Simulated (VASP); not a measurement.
# YSe (I4/mmm) in VASP: notebook

YSe is run at these levels: PBEsol; tasks: single point.

All numbers are computed with VASP 6.6.1; they aren't measurements. Logs are shortened: lines on timing, memory, paths and dates and some standing lists are left out, and cuts for length are marked.

**1. The cell of the first run**

The structure is tetragonal, space group I4/mmm (No. 139). Conventional cell: a = 3.863 Å, b = 3.863 Å, c = 5.894 Å, α = 90.00°, β = 90.00°, γ = 90.00°. Within 3.6 Å of Y (site symmetry 4/mmm) lie 6 Se at 2.73 to 2.95 Å. Se (site symmetry 4/mmm) has 6 Y at 2.73 to 2.95 Å within 3.6 Å.

**2. Single point, PBEsol (strain -0.050 along x and y, +0.025 along z)**

INCAR reads:

```
SYSTEM = YSe
  PREC = Accurate
  ENCUT = 500
  EDIFF = 1E-6
  ISMEAR = 0
  SIGMA = 0.15
  LREAL = .FALSE.
  LASPH = .TRUE.
  NELM = 120
  ALGO = Normal
  ISIF = 2
  LWAVE = .FALSE.
  LCHARG = .TRUE.
  GGA = PS
  LELF = .TRUE.
  LVHAR = .TRUE.
  NBANDS = 16
  GGA_COMPAT = .FALSE.
```

KPOINTS reads:

```
regular mesh
0
G
  14 14 14
  0 0 0
```

POSCAR reads:

```
YSe
1.0
    0.0000000000      2.7312500000      2.9468750000
    2.7312500000      0.0000000000      2.9468750000
    2.7312500000      2.7312500000      0.0000000000
Y Se
1 1
Direct
    0.0000000000      0.0000000000      0.0000000000
    0.5000000000      0.5000000000      0.5000000000
```

Potentials or basis: VASP PAW PBE potentials, release 64 (Y_sv, Se).

The run is started by

```sh
> cat potpaw_PBE.64/Y_sv/POTCAR potpaw_PBE.64/Se/POTCAR > POTCAR
> mpirun -np 1 vasp_std > vasp.out
```

OUTCAR:

```text
SYSTEM = YSe
   PREC = Accurate
   ENCUT = 500
   EDIFF = 1E-6
   ISMEAR = 0
   LREAL = .FALSE.
   LASPH = .TRUE.
   NELM = 120
   ISIF = 2
   GGA = PS

 ion  position               nearest neighbor table
   1  0.000  0.000  0.000-   2 2.73   2 2.73   2 2.73   2 2.73   2 2.95   2 2.95
   2  0.500  0.500  0.500-   1 2.73   1 2.73   1 2.73   1 2.73   1 2.95   1 2.95

  LATTYP: Found a body centered tetragonal cell.
 ALAT       =     3.8625707922
 C/A-ratio  =     1.5258620015

  Lattice vectors:

 A1 = (  -2.7312500000,   0.0000000000,   2.9468750000)
 A2 = (   2.7312500000,   0.0000000000,   2.9468750000)
 A3 = (   0.0000000000,   2.7312500000,  -2.9468750000)

Analysis of symmetry for initial positions (statically):
=====================================================================
 Subroutine PRICEL returns:
 Original cell was already a primitive cell.

 Routine SETGRP: Setting up the symmetry group for a
 body centered tetragonal supercell.

 Subroutine GETGRP returns: Found 16 space group operations
 (whereof 16 operations were pure point group operations)
 out of a pool of 16 trial point group operations.

The static configuration has the point symmetry D_4h.

Analysis of symmetry for dynamics (positions and initial velocities):
=====================================================================
 Subroutine PRICEL returns:
 Original cell was already a primitive cell.

 Routine SETGRP: Setting up the symmetry group for a
 body centered tetragonal supercell.

 Subroutine GETGRP returns: Found 16 space group operations
 (whereof 16 operations were pure point group operations)
 out of a pool of 16 trial point group operations.

The dynamic configuration has the point symmetry D_4h.

 Subroutine INISYM returns: Found 16 space group operations
 (whereof 16 operations are pure point group operations),
 and found     1 'primitive' translations

----------------------------------------------------------------------------------------

                                     Primitive cell

  volume of cell :      43.9658

  direct lattice vectors                    reciprocal lattice vectors
     0.000000000  2.731250000  2.946875000    -0.183066362  0.183066362  0.169671262
     2.731250000  0.000000000  2.946875000     0.183066362 -0.183066362  0.169671262
     2.731250000  2.731250000  0.000000000     0.183066362  0.183066362 -0.169671262

  length of vectors
     4.017934647  4.017934647  3.862570792     0.309539856  0.309539856  0.309539856

  position of ions in fractional coordinates (direct lattice)
     0.000000000  0.000000000  0.000000000
     0.500000000  0.500000000  0.500000000

  ion indices of the primitive-cell ions
   primitive index   ion index
                 1           1
                 2           2

----------------------------------------------------------------------------------------

 KPOINTS: regular mesh

Automatic generation of k-mesh.
 Grid dimensions read from file:
 generate k-points for:   14   14   14

 Generating k-lattice:

  Cartesian coordinates                     Fractional coordinates (reciprocal lattice)
    -0.013076169  0.013076169  0.012119376     0.071428571  0.000000000  0.000000000
     0.013076169 -0.013076169  0.012119376     0.000000000  0.071428571  0.000000000
     0.013076169  0.013076169 -0.012119376     0.000000000  0.000000000  0.071428571

  Length of vectors
     0.022109990  0.022109990  0.022109990

  Shift w.r.t. Gamma in fractional coordinates (k-lattice)
     0.000000000  0.000000000  0.000000000

 Subroutine IBZKPT returns following result:
 ===========================================

 Found    244 irreducible k-points:

 Following reciprocal coordinates:
            Coordinates               Weight
  0.000000  0.000000  0.000000      1.000000
  0.071429  0.000000  0.000000      8.000000
  0.142857  0.000000  0.000000      8.000000
  0.214286  0.000000  0.000000      8.000000
  0.285714  0.000000  0.000000      8.000000
  0.357143  0.000000  0.000000      8.000000
[... 16 lines left out ...]
  0.214286  0.142857  0.000000      8.000000
  0.285714  0.142857  0.000000      8.000000
 [... further k-points ...]
   k-points           NKPTS =    244   k-points in BZ     NKDIM =    244   number of bands    NBANDS=     16
   number of dos      NEDOS =    301   number of ions     NIONS =      2
   total plane-waves  NPLWV =  25200
   dimension x,y,z NGX =    30 NGY =   30 NGZ =   28
   dimension x,y,z NGXF=    60 NGYF=   60 NGZF=   56
   ions per type =               1   1
   NGX,Y,Z   is equivalent  to a cutoff of  12.41, 12.41, 12.05 a.u.
   NGXF,Y,Z  is equivalent  to a cutoff of  24.83, 24.83, 24.10 a.u.
 SYSTEM =  YSe
   PREC   = accura    normal or accurate (medium, high low for compatibility)
   ISTART =      0    job   : 0-new  1-cont  2-samecut
   ICHARG =      2    charge: 1-file 2-atom 10-const
   ISPIN  =      1    spin polarized calculation?
   LNONCOLLINEAR =      F non collinear calculations
   LSORBIT =      F    spin-orbit coupling
   LASPH  =      T    aspherical Exc in radial PAW
   ENCUT  =  500.0 eV  36.75 Ry    6.06 a.u.   7.33  7.33  7.04*2*pi/ulx,y,z
   NELM   =    120;   NELMIN=  2; NELMDL= -5     # of ELM steps
   EDIFF  = 0.1E-05   stopping-criterion for ELM
   LREAL  =      F    real-space projection
   EDIFFG = 0.1E-04   stopping-criterion for IOM
   NSW    =      0    number of steps for IOM
   IBRION =     -1    ionic relax: 0-MD 1-quasi-New 2-CG
   NFREE  =      0    steps in history (QN), initial steepest desc. (CG)
   ISIF   =      2    stress and relaxation
   ISYM   =      2    0-nonsym 1-usesym 2-fastsym
   POTIM  = 0.5000    time-step for ionic-motion
   TEBEG  =    0.0;   TEEND  =   0.0 temperature during run
   PSTRESS=    0.0 pullay stress
   NELECT =      17.0000    total number of electrons
   NUPDOWN=      -1.0000    fix difference up-down
   EMIN   =  10.00;   EMAX   =-10.00  energy-range for DOS
   EFERMI =   0.00;   METHOD = LEGACY
   ISMEAR =     0;   SIGMA  =   0.15  broadening in eV -4-tet -1-fermi 0-gaus
   EFERMI_NEDOS =   21; number of points for ismear=-14 and -15
   IALGO  =     38    algorithm
   IMIX   =      4    mixing-type and parameters
     AMIX     =   0.40;   BMIX     =  1.00
     AMIX_MAG =   1.60;   BMIX_MAG =  1.00
[... 39 lines left out ...]
      3     -16.9272      2.00000
      4     -16.9096      2.00000
      5      -9.0132      2.00000
      6       3.3030      2.00000
[... 8 lines left out ...]
     15      12.6152      0.00000
     16      18.8640      0.00000

 k-point     2 :       0.0714    0.0000    0.0000
  band No.  band energies     occupation
      1     -36.9079      2.00000
      2     -16.9472      2.00000
      3     -16.9272      2.00000
      4     -16.9138      2.00000
      5      -8.9532      2.00000
      6       3.0104      2.00000
[... 8 lines left out ...]
     15      12.8517      0.00000
     16      17.9344      0.00000

 k-point     3 :       0.1429    0.0000    0.0000
  band No.  band energies     occupation
      1     -36.9045      2.00000
      2     -17.0068      2.00000
      3     -16.9270      2.00000
      4     -16.9208      2.00000
      5      -8.7829      2.00000
      6       2.2236      2.00000
[... 8 lines left out ...]
     15      13.4711      0.00000
     16      16.6750      0.00000

 k-point     4 :       0.2143    0.0000    0.0000
  band No.  band energies     occupation
      1     -36.8996      2.00000
      2     -17.0915      2.00000
      3     -16.9298      2.00000
      4     -16.9268      2.00000
      5      -8.5291      2.00000
      6       1.3283      2.00000
[... 8 lines left out ...]
     15      14.0128      0.00000
     16      15.8584      0.00000

 k-point     5 :       0.2857    0.0000    0.0000
  band No.  band energies     occupation
      1     -36.8941      2.00000
      2     -17.1824      2.00000
      3     -16.9395      2.00000
      4     -16.9266      2.00000
      5      -8.2335      2.00000
      6       0.5061      2.00000
[... 8 lines left out ...]
     15      13.8778      0.00000
     16      15.2048      0.00000

 k-point     6 :       0.3571    0.0000    0.0000
  band No.  band energies     occupation
      1     -36.8892      2.00000
      2     -17.2617      2.00000
      3     -16.9481      2.00000
      4     -16.9264      2.00000
      5      -7.9503      2.00000
      6      -0.1563      2.00000
[... 8 lines left out ...]
     15      13.4964      0.00000
     16      14.3771      0.00000

 k-point     7 :       0.4286    0.0000    0.0000
  band No.  band energies     occupation
      1     -36.8858      2.00000
      2     -17.3152      2.00000
      3     -16.9541      2.00000
      4     -16.9262      2.00000
      5      -7.7418      2.00000
      6      -0.5913      2.00000
[... 8 lines left out ...]
     15      12.5816      0.00000
     16      13.6311      0.00000

 k-point     8 :       0.5000    0.0000    0.0000
  band No.  band energies     occupation
      1     -36.8846      2.00000
      2     -17.3340      2.00000
      3     -16.9562      2.00000
      4     -16.9261      2.00000
      5      -7.6643      2.00000
      6      -0.7439      2.00000
[... 8 lines left out ...]
     15      12.6856      0.00000
     16      13.5056      0.00000

 k-point     9 :       0.0714    0.0714    0.0000
  band No.  band energies     occupation
      1     -36.9078      2.00000
      2     -16.9313      2.00000
      3     -16.9313      2.00000
      4     -16.9258      2.00000
      5      -8.9592      2.00000
      6       2.6991      2.00000
[... 8 lines left out ...]
     15      12.8782      0.00000
     16      18.2757      0.00000
[... 172 lines left out ...]
 k-point    19 :      -0.2143    0.0714    0.0000
  band No.  band energies     occupation
      1     -36.8964      2.00000
      2     -17.1470      2.00000
      3     -16.9416      2.00000
      4     -16.9194      2.00000
      5      -8.3504      2.00000
      6       0.8823      2.00000
[... 8 lines left out ...]
     15      14.0873      0.00000
     16      15.5395      0.00000

 k-point    20 :      -0.1429    0.0714    0.0000
  band No.  band energies     occupation
      1     -36.9015      2.00000
      2     -17.0622      2.00000
      3     -16.9293      2.00000
      4     -16.9205      2.00000
      5      -8.6222      2.00000
      6       1.7005      2.00000
[... 8 lines left out ...]
     15      13.8842      0.00000
     16      16.5291      0.00000

 k-point    21 :      -0.0714    0.0714    0.0000
  band No.  band energies     occupation
      1     -36.9056      2.00000
      2     -16.9910      2.00000
      3     -16.9233      2.00000
      4     -16.9185      2.00000
      5      -8.8347      2.00000
      6       2.5171      2.00000
[... 8 lines left out ...]
     15      13.2573      0.00000
     16      17.2680      0.00000

 k-point    22 :       0.1429    0.1429    0.0000
  band No.  band energies     occupation
      1     -36.9042      2.00000
      2     -16.9691      2.00000
      3     -16.9430      2.00000
      4     -16.9430      2.00000
      5      -8.8187      2.00000
      6       1.7349      2.00000
[... 8 lines left out ...]
     15      13.6043      0.00000
     16      16.4263      0.00000

 k-point    23 :       0.2143    0.1429    0.0000
  band No.  band energies     occupation
      1     -36.9011      2.00000
      2     -17.0172      2.00000
      3     -16.9492      2.00000
      4     -16.9466      2.00000
      5      -8.6894      2.00000
      6       1.2770      2.00000
[... 8 lines left out ...]
     15      14.1765      0.00000
     16      15.1494      0.00000

 k-point    24 :       0.2857    0.1429    0.0000
  band No.  band energies     occupation
      1     -36.8966      2.00000
      2     -17.0875      2.00000
      3     -16.9549      2.00000
      4     -16.9526      2.00000
      5      -8.4855      2.00000
      6       0.8213      2.00000
[... 8 lines left out ...]
     15      13.7342      0.00000
     16      14.9868      0.00000

 [... further k-points ...]

------------------------ aborting loop because EDIFF is reached ----------------------------------------

  FORCE on cell =-STRESS in cart. coord.  units (eV):
  Direction    XX          YY          ZZ          XY          YZ          ZX
  --------------------------------------------------------------------------------------
  -------------------------------------------------------------------------------------
  Total        3.1843705      3.1843705     -1.3433465      0.0000000     -0.0000000      0.0000000
  in kB      116.0431607    116.0431607    -48.9535285      0.0000000     -0.0000000      0.0000000
  external PRESSURE =      61.0442643 kB  Pullay stress =       0.0000000 kB

 VOLUME and BASIS-vectors are now :
 -----------------------------------------------------------------------------
  energy-cutoff  :      500.00
  volume of cell :       43.97
      direct lattice vectors                 reciprocal lattice vectors
     0.000000000  2.731250000  2.946875000    -0.183066362  0.183066362  0.169671262
     2.731250000  0.000000000  2.946875000     0.183066362 -0.183066362  0.169671262
     2.731250000  2.731250000  0.000000000     0.183066362  0.183066362 -0.169671262

 POSITION                                       TOTAL-FORCE (eV/Angst)
 -----------------------------------------------------------------------------------
      0.00000      0.00000      0.00000        -0.000000     -0.000000      0.000000
      2.73125      2.73125      2.94687         0.000000      0.000000      0.000000
 -----------------------------------------------------------------------------------
    total drift:                               -0.000000      0.000000      0.000000

  FREE ENERGIE OF THE ION-ELECTRON SYSTEM (eV)
  ---------------------------------------------------
  free  energy   TOTEN  =       -14.2408272339 eV

  energy  without entropy=      -14.2288189371  energy(sigma->0) =      -14.23482309
```

Run time: 94 s. Hardware: 1 thread of Intel Xeon Platinum 8488C (Sapphire Rapids), shared host; peak memory 0.33 GiB.

What came out:

```
Free energy            : -14.2408 eV
Pressure               : 6.1 GPa
Band gap on the k mesh : zero (an odd number of electrons rules out a gap without spin polarisation)
```

Caveat: the cell differs from its parent crystal (strain -0.050 along x and y, +0.025 along z); the stress differs along the axes, from -5 to 12 GPa; the PAW data sets were made with another functional, which shifts forces and pressure a little.

**3. Single point, PBEsol (strain -0.050 along x and y, +0.050 along z)**

INCAR reads:

```
SYSTEM = YSe
ALGO = Normal
EDIFF = 1E-6
ENCUT = 500
GGA = PS
GGA_COMPAT = .FALSE.
ISIF = 2
ISMEAR = 0
LASPH = .TRUE.
LCHARG = .FALSE.
LREAL = .FALSE.
LWAVE = .FALSE.
NBANDS = 16
NELM = 120
PREC = Accurate
SIGMA = 0.15
```

KPOINTS reads:

```
k-points
0
G
  14 14 14
  0 0 0
```

POSCAR reads:

```
YSe
1.0
    0.0000000000      2.7312500000      3.0187500000
    2.7312500000      0.0000000000      3.0187500000
    2.7312500000      2.7312500000      0.0000000000
Y Se
1 1
Direct
    0.0000000000      0.0000000000      0.0000000000
    0.5000000000      0.5000000000      0.5000000000
```

Potentials or basis: VASP PAW PBE potentials, release 64 (Y_sv, Se).

The run is started by

```sh
> cat potpaw_PBE.64/Y_sv/POTCAR potpaw_PBE.64/Se/POTCAR > POTCAR
> mpirun -np 1 vasp_std > vasp.out
```

Run time: 92 s. Hardware: 1 thread of Intel Xeon Platinum 8488C (Sapphire Rapids), shared host; peak memory 0.32 GiB.

It converged, with:

```
Free energy            : -14.1987 eV
Pressure               : 4.6 GPa
Band gap on the k mesh : zero (an odd number of electrons rules out a gap without spin polarisation)
```

Stress tensor (GPa, compression positive):
```
10.69  0.00  0.00
 0.00 10.69  0.00
 0.00  0.00 -7.46
```

Levels at points of the mesh, in eV from the Fermi level:
```
           k point  band 7  band 8  band 9  band 10  band 11  band 12
(0.00, 0.00, 0.00)   -2.84   -2.84   -0.81    -0.31     0.09     0.09
(0.50, 0.00, 0.00)   -5.01   -5.00    1.73     2.35     2.57     2.74
(0.50, 0.50, 0.00)   -3.53   -3.53   -2.30     1.60     2.99     3.37
(0.50, 0.00, 0.50)   -3.95   -3.92   -2.26     1.63     2.88     2.98
```

Caveat: the cell differs from its parent crystal (strain -0.050 along x and y, +0.050 along z); the stress differs along the axes, from -7 to 11 GPa; the PAW data sets were made with another functional, which shifts forces and pressure a little.

**4. Single point, PBEsol (strain +0.000 along x and y, -0.050 along z)**

INCAR reads:

```
SYSTEM = YSe
ALGO = Normal
EDIFF = 1E-6
ENCUT = 500
GGA = PS
GGA_COMPAT = .False.
ISIF = 2
ISMEAR = 0
LASPH = .True.
LCHARG = .False.
LREAL = .False.
LWAVE = .False.
NBANDS = 16
NELM = 120
PREC = Accurate
SIGMA = 0.15
```

KPOINTS reads:

```
k-points
0
Gamma
  14 14 14
  0 0 0
```

POSCAR reads:

```
YSe
1.0
    0.0000000000      2.8750000000      2.7312500000
    2.8750000000      0.0000000000      2.7312500000
    2.8750000000      2.8750000000      0.0000000000
Y Se
1 1
Direct
    0.0000000000      0.0000000000      0.0000000000
    0.5000000000      0.5000000000      0.5000000000
```

The run is started by

```sh
> cat potpaw_PBE.64/Y_sv/POTCAR potpaw_PBE.64/Se/POTCAR > POTCAR
> mpirun -np 1 vasp_std > vasp.out
```

Wall time 93 s (1 thread of Intel Xeon Platinum 8488C (Sapphire Rapids), shared host); peak memory 0.33 GiB.

It converged, with:

```
Free energy            : -14.3279 eV
Pressure               : 2.6 GPa
Band gap on the k mesh : zero (an odd number of electrons rules out a gap without spin polarisation)
```

Stress tensor (GPa, compression positive):
```
-1.49  0.00  0.00
 0.00 -1.49  0.00
 0.00  0.00 10.74
```

Levels at points of the mesh, in eV from the Fermi level:
```tsv
k point	band 5	band 6	band 7	band 8	band 9	band 10	band 11	band 12	band 13	band 14
(0.00, 0.00, 0.00)	-15.30	-3.01	-3.01	-2.85	-0.39	-0.39	0.06	0.30	0.45	1.43
(0.50, 0.00, 0.00)	-14.07	-7.03	-4.98	-4.98	1.76	2.31	2.54	2.58	5.46	5.86
(0.50, 0.50, 0.00)	-14.63	-5.26	-4.00	-4.00	-2.30	1.88	2.63	3.31	3.31	3.87
(0.50, 0.00, 0.50)	-14.68	-5.58	-3.80	-3.73	-2.28	1.61	2.83	3.22	3.51	3.69
```

Caveat: the cell differs from its parent crystal (strain +0.000 along x and y, -0.050 along z); the stress differs along the axes, from -1 to 11 GPa; the PAW data sets were made with another functional, which shifts forces and pressure a little.

**5. Overview**

```tsv
cell	gap on the mesh (eV)	pressure (GPa)
a = 4.018, b = 4.018, c = 3.863 Å, angles 61.3, 61.3, 57.5°, 2 atoms	none	6.1
a = 4.071, b = 4.071, c = 3.863 Å, angles 61.7, 61.7, 56.6°, 2 atoms	none	4.6
a = 3.966, b = 3.966, c = 4.066 Å, angles 59.2, 59.2, 61.7°, 2 atoms	none	2.6
```

Alike in all rows: task single point; level PBEsol; potentials or basis VASP PAW PBE potentials, release 64 (Y_sv, Se); no spin polarisation; k mesh 14 × 14 × 14; cutoff (eV) 500; smearing gaussian 0.15 eV.

Caveats: the PAW data sets were made with another functional, which shifts forces and pressure a little; the stress differs along the axes, from -5 to 12 GPa (at least some runs); the stress differs along the axes, from -7 to 11 GPa (at least some runs); the stress differs along the axes, from -1 to 11 GPa (at least some runs).

Total energies depend on the potentials used, so only differences within one code and one set of settings carry meaning.
